How short does the c axis of 2H molybdenum disulfide become when the crystal is squeezed, and which calculation can be trusted to say so? The facing sulfur planes of neighbouring layers are held together by dispersion, so choosing a level means choosing how to describe that attraction.

An experienced practitioner goes straight to PBE+D3(BJ). PBE describes the covalent S–Mo–S sheets well but has almost no long-range dispersion, so external pressure must do most of the work of holding the layers together. LDA does bind layers, though through an error that happens to resemble dispersion. r2SCAN catches the attraction at medium range and lacks its tail. The random-phase approximation would treat the gap on firmer ground, at a far higher cost. The D3 term is essentially a sum over pairs of atoms and adds next to nothing to a PBE run; PBE without it is a cheap check of how much the term matters.

The measured cells come from "X-ray diffraction study of molybdenum disulfide to 38.8GPa" (2006, doi:10.1016/j.jpcs.2006.05.058). A 99 % pure commercial powder was compressed in methanol–ethanol at room temperature, with ruby chips as pressure gauges.

| quantity, as the paper describes it | measured | unit | conditions | method | source |
| --- | --- | --- | --- | --- | --- |
| a at 5.6 GPa | 3.116 | Å | room temperature, 5.6 GPa | energy dispersive XRD in diamond anvil cell | this paper |
| c at 5.6 GPa | 11.758 | Å | room temperature, 5.6 GPa | energy dispersive XRD in diamond anvil cell | this paper |
| a at 9.6 GPa | 3.094 | Å | room temperature, 9.6 GPa | energy dispersive XRD in diamond anvil cell | this paper |
| c at 9.6 GPa | 11.520 | Å | room temperature, 9.6 GPa | energy dispersive XRD in diamond anvil cell | this paper |
| a at 13.7 GPa | 3.075 | Å | room temperature, 13.7 GPa | energy dispersive XRD in diamond anvil cell | this paper |
| c at 13.7 GPa | 11.333 | Å | room temperature, 13.7 GPa | energy dispersive XRD in diamond anvil cell | this paper |

All three pressures lie below 20.5 GPa, where the authors believe a phase transition occurs. The errors in their table belong to the cell volumes: 98.9 ± 0.2, 95.5 ± 0.1 and 92.8 ± 0.3 Å³ in order of pressure. Judged by the neighbouring points, c scatters by roughly 0.03 Å and a by roughly 0.005 Å.

The calculations used VASP 6.6.1. In the run for 9.6 GPa, `PSTRESS = 96.0` sets the pressure in kilobar, `ISIF = 3` frees cell and atoms, and `IVDW = 12` switches on D3(BJ). It restarts from an already relaxed cell, so that the plane-wave basis fits the final one.

Input file:

```
=== INCAR ===
PREC     = Accurate       # precision mode
ENCUT    = 600            # plane-wave cutoff, eV
EDIFF    = 1E-7           # SCF threshold, eV
ISMEAR   = 0              # smearing method
SIGMA    = 0.03           # smearing width, eV
LREAL    = False          # projectors in reciprocal space
LASPH    = True           # aspherical terms in the spheres
NELM     = 80             # most SCF steps
ALGO     = Normal         # electronic algorithm
ISIF     = 3              # what is computed and relaxed
LWAVE    = False          # write WAVECAR
LCHARG   = False          # write CHGCAR
GGA      = PE             # functional
IVDW     = 12             # dispersion correction
IBRION   = 2              # ionic algorithm
NSW      = 90             # ionic steps
EDIFFG   = -0.005         # ionic threshold
PSTRESS  = 96.0
KPAR     = 2
=== KPOINTS ===
Automatic mesh
0
Gamma
  12 12 3
=== POSCAR ===
MoS2
1.0
    3.0746417839      0.0000000000      0.0000000000
   -1.5373208920      2.6627178924     -0.0000000000
    0.0000000000      0.0000000000     11.2978506621
  Mo              S
     2     4
Direct
     0.3333333332999970    0.6666666667000030    0.2500000000000000
     0.6666666667000030    0.3333333332999970    0.7500000000000000
     0.3333333332999970    0.6666666667000030    0.6109530917548700
     0.6666666667000030    0.3333333332999970    0.1109530917548702
     0.3333333332999970    0.6666666667000030    0.8890469082451300
     0.6666666667000030    0.3333333332999970    0.3890469082451298
=== PAW datasets ===
Mo_sv S (PBE set)
[the cell comes from an earlier relaxation]
```

Launched with:

```
mpirun -np 2 vasp_std > vasp.out
```

Printed output ([...] marks what is left out):

```
--- OSZICAR ---
   1 F= -.40344496E+02 E0= -.40344496E+02  d E =-.403445E+02
   2 F= -.40344507E+02 E0= -.40344507E+02  d E =-.112365E-04
--- OUTCAR ---
The static configuration has the point symmetry D_3d.
 Subroutine INISYM returns: Found 24 space group operations
 Found     38 irreducible k-points:
[...]
  in kB      95.77061    95.77061    95.55239    -0.00000     0.00000     0.00000
  external pressure =       -0.30 kB  Pullay stress =       96.00 kB
[...]
 VOLUME and BASIS-vectors are now :
  energy-cutoff  :      600.00
  volume of cell :       92.50
      direct lattice vectors                 reciprocal lattice vectors
     3.075039296 -0.000000000 -0.000000000     0.325199096  0.187753786  0.000000000
    -1.537519648  2.663062148  0.000000000     0.000000000  0.375507572  0.000000000
     0.000000000 -0.000000000 11.295262543     0.000000000 -0.000000000  0.088532692
[...]
 POSITION                                       TOTAL-FORCE (eV/Angst)
     -0.00000      1.77537      2.82382        -0.000000      0.000000      0.000000
      1.53752      0.88769      8.47145        -0.000000     -0.000000      0.000000
     -0.00000      1.77537      6.90058         0.000000      0.000000     -0.002679
      1.53752      0.88769      1.25295         0.000000      0.000000     -0.002679
     -0.00000      1.77537     10.04231        -0.000000     -0.000000      0.002679
      1.53752      0.88769      4.39468         0.000000     -0.000000      0.002679
[...]
  FREE ENERGIE OF THE ION-ELECTRON SYSTEM (eV)
  free  energy   TOTEN  =       -45.8867936584 eV
  energy  without entropy=      -45.8867936584  energy(sigma->0) =      -45.88679366
[...]
  enthalpy is  TOTEN    =       -40.3445074138 eV   P V=        5.5422862446
[...]
 reached required accuracy - stopping structural energy minimisation
[...]
```

The run used 73 s of wall time (2.4 min of CPU time) on 2 MPI ranks of Intel Xeon 6975P-C (Granite Rapids), shared host; peak memory 0.31 GiB.

The lattice constants are read from the last direct lattice vectors. The entry "Pullay stress" merely repeats the target pressure; the remaining −0.30 kB would move c by only a few thousandths of an ångström. The run for 5.6 GPa changes the target and the starting cell.

The input, as changes against the previous one (- removed, + added):

```diff
-INCAR: PSTRESS = 96.0
+INCAR: PSTRESS = 56.0
-POSCAR: 3.07464 0.00000 0.00000
-POSCAR: -1.53732 2.66272 -0.00000
-POSCAR: 0.00000 0.00000 11.29785
+POSCAR: 3.10353 -0.00000 0.00000
+POSCAR: -1.55176 2.68773 0.00000
+POSCAR: 0.00000 0.00000 11.50390
-POSCAR: 0.33333 0.66667 0.61095
-POSCAR: 0.66667 0.33333 0.11095
-POSCAR: 0.33333 0.66667 0.88905
-POSCAR: 0.66667 0.33333 0.38905
+POSCAR: 0.33333 0.66667 0.61368
+POSCAR: 0.66667 0.33333 0.11368
+POSCAR: 0.33333 0.66667 0.88632
+POSCAR: 0.66667 0.33333 0.38632
```

Command:

```
mpirun -np 2 vasp_std > vasp.out
```

Output ([...] marks what is left out):

```
--- OSZICAR ---
   1 F= -.42696029E+02 E0= -.42696029E+02  d E =-.426960E+02
   2 F= -.42696040E+02 E0= -.42696040E+02  d E =-.112079E-04
--- OUTCAR ---
The static configuration has the point symmetry D_3d.
 Subroutine INISYM returns: Found 24 space group operations
 Found     38 irreducible k-points:
[...]
  in kB      56.11142    56.11142    55.91779     0.00000    -0.00000     0.00000
  external pressure =        0.05 kB  Pullay stress =       56.00 kB
[...]
 VOLUME and BASIS-vectors are now :
  energy-cutoff  :      600.00
  volume of cell :       95.93
      direct lattice vectors                 reciprocal lattice vectors
     3.102714610  0.000000000  0.000000000     0.322298415  0.186079076  0.000000000
    -1.551357305  2.687029673 -0.000000000     0.000000000  0.372158153  0.000000000
     0.000000000 -0.000000000 11.506737517     0.000000000  0.000000000  0.086905606
[...]
 POSITION                                       TOTAL-FORCE (eV/Angst)
     -0.00000      1.79135      2.87668         0.000000     -0.000000      0.000000
      1.55136      0.89568      8.63005        -0.000000      0.000000      0.000000
     -0.00000      1.79135      7.06123        -0.000000     -0.000000      0.001276
      1.55136      0.89568      1.30787        -0.000000     -0.000000      0.001276
     -0.00000      1.79135     10.19887         0.000000      0.000000     -0.001276
      1.55136      0.89568      4.44550        -0.000000      0.000000     -0.001276
[...]
  FREE ENERGIE OF THE ION-ELECTRON SYSTEM (eV)
  free  energy   TOTEN  =       -46.0491204156 eV
  energy  without entropy=      -46.0491204156  energy(sigma->0) =      -46.04912042
[...]
  enthalpy is  TOTEN    =       -42.6960401919 eV   P V=        3.3530802237
[...]
 reached required accuracy - stopping structural energy minimisation
[...]
```

It took 84 s of wall time (2.8 min of CPU time) on 2 MPI ranks of Intel Xeon 6975P-C (Granite Rapids), shared host; peak memory 0.32 GiB.

The first relaxation at this pressure took 22 min of CPU time, against 15 min for PBE on the same processor model, but it also needed more steps and the host was shared, so the difference says little about the cost of the D3 term itself.

| quantity | unit | measured | PBE+D3(BJ): value, miss | PBE: value, miss |
| --- | --- | --- | --- | --- |
| a at 5.6 GPa | Å | 3.116 | 3.103, −0.013 (−0.4 %) | 3.138, +0.022 (+0.7 %) |
| c at 5.6 GPa | Å | 11.758 | 11.507, −0.251 (−2.1 %) | 11.911, +0.153 (+1.3 %) |
| a at 9.6 GPa | Å | 3.094 | 3.075, −0.019 (−0.6 %) | 3.109, +0.015 (+0.5 %) |
| c at 9.6 GPa | Å | 11.520 | 11.295, −0.225 (−2.0 %) | 11.580, +0.060 (+0.5 %) |
| a at 13.7 GPa | Å | 3.075 | 3.049, −0.026 (−0.8 %) | 3.082, +0.007 (+0.2 %) |
| c at 13.7 GPa | Å | 11.333 | 11.134, −0.199 (−1.8 %) | 11.357, +0.024 (+0.2 %) |

PBE+D3(BJ) makes c about 2 % too short at every pressure. The runs have static nuclei and no spin-orbit coupling. The latter should hardly matter for the cell, but zero-point and thermal pressure are missing from the target, and including them would lengthen c by perhaps 0.3 to 0.6 %, less under compression. That covers at most a third of the miss.

Pressure error is an unlikely cause: the sample would have to be some 3 GPa below its stated 5.6 GPa, far more than the usual error of the ruby scale, and the readings were almost identical across the chamber up to 14 GPa. The medium solidifies at roughly 10 GPa, so the stress at 13.7 GPa may be less than hydrostatic, but the miss is there before that. It is there even at zero pressure, where PBE+D3(BJ) gives 12.09 Å against 12.32 Å in the deposited starting cell, whose conditions are not stated. The numbers therefore point to the level itself, which pulls the layers too close.

PBE errs the other way, and the thermal allowance makes its misses larger. At 5.6 GPa this narrows PBE's lead in c, but a tie would need an allowance of about 0.4 %, probably more than is left under load; at the higher pressures PBE stays clearly nearer. Yet at zero pressure its c is 14.33 Å, on an energy curve so flat that the exact figure means little. Its good values under load fit the view that pressure stands in for the missing attraction.

The paper reports that c shrinks about three times as much as a below 10 GPa, and reads the later fall of this ratio as a sign that the interaction between layers strengthens. Counted from each level's own zero-pressure cell, PBE+D3(BJ) gives ratios of about 3.3, 2.8 and 2.5 at the three pressures; PBE gives about 12, 8 and 6.

Two further levels were run at the same pressures.

| quantity | unit | measured | r2SCAN: value, miss | LDA: value, miss |
| --- | --- | --- | --- | --- |
| a at 5.6 GPa | Å | 3.116 | 3.141, +0.025 (+0.8 %) | 3.082, −0.034 (−1.1 %) |
| c at 5.6 GPa | Å | 11.758 | 11.864, +0.106 (+0.9 %) | 11.463, −0.295 (−2.5 %) |
| a at 9.6 GPa | Å | 3.094 | 3.114, +0.020 (+0.6 %) | 3.056, −0.038 (−1.2 %) |
| c at 9.6 GPa | Å | 11.520 | 11.575, +0.055 (+0.5 %) | 11.252, −0.268 (−2.3 %) |
| a at 13.7 GPa | Å | 3.075 | 3.089, +0.014 (+0.5 %) | 3.032, −0.043 (−1.4 %) |
| c at 13.7 GPa | Å | 11.333 | 11.370, +0.037 (+0.3 %) | 11.096, −0.237 (−2.1 %) |

r2SCAN behaves much like PBE, while LDA misses c much as PBE+D3(BJ) does and a by more.

The volume lost between 5.6 and 13.7 GPa separates the levels better than the fitted bulk modulus would, since the paper's fit gives 53.4 ± 1 GPa with a free pressure derivative (9.2 ± 0.4) and 72.5 ± 0.4 GPa with the derivative fixed at 4. The measured loss is about 3.1 Å³ per formula unit, with an error near 0.2. PBE+D3(BJ) gives 3.15 and LDA about 3.0, both within it; r2SCAN gives about 3.7 and PBE about 4.1.

Part of the PBE+D3(BJ) agreement is cancellation, because its a shrinks by 0.054 Å where 0.041 Å was measured, and its c by 0.373 Å instead of 0.425 Å. The measured point at 13.7 GPa lies slightly high in a and low in c relative to its neighbours, which may explain some of both differences; the rest stays open.

In a, PBE+D3(BJ) was nearer than PBE at 5.6 GPa and PBE was nearer at 13.7 GPa, but the missing zero-point and thermal motion would lengthen a slightly as well, which narrows PBE's lead there. For the length of c, PBE and r2SCAN came nearer than PBE+D3(BJ) at all three pressures, though at 5.6 GPa the thermal allowance narrows PBE's lead, so the expert's choice did not pay there. It did pay over plain PBE for the way the cell shrinks and for the cell at zero pressure, though LDA matched the volume loss equally well and c must be expected about 2 % short.
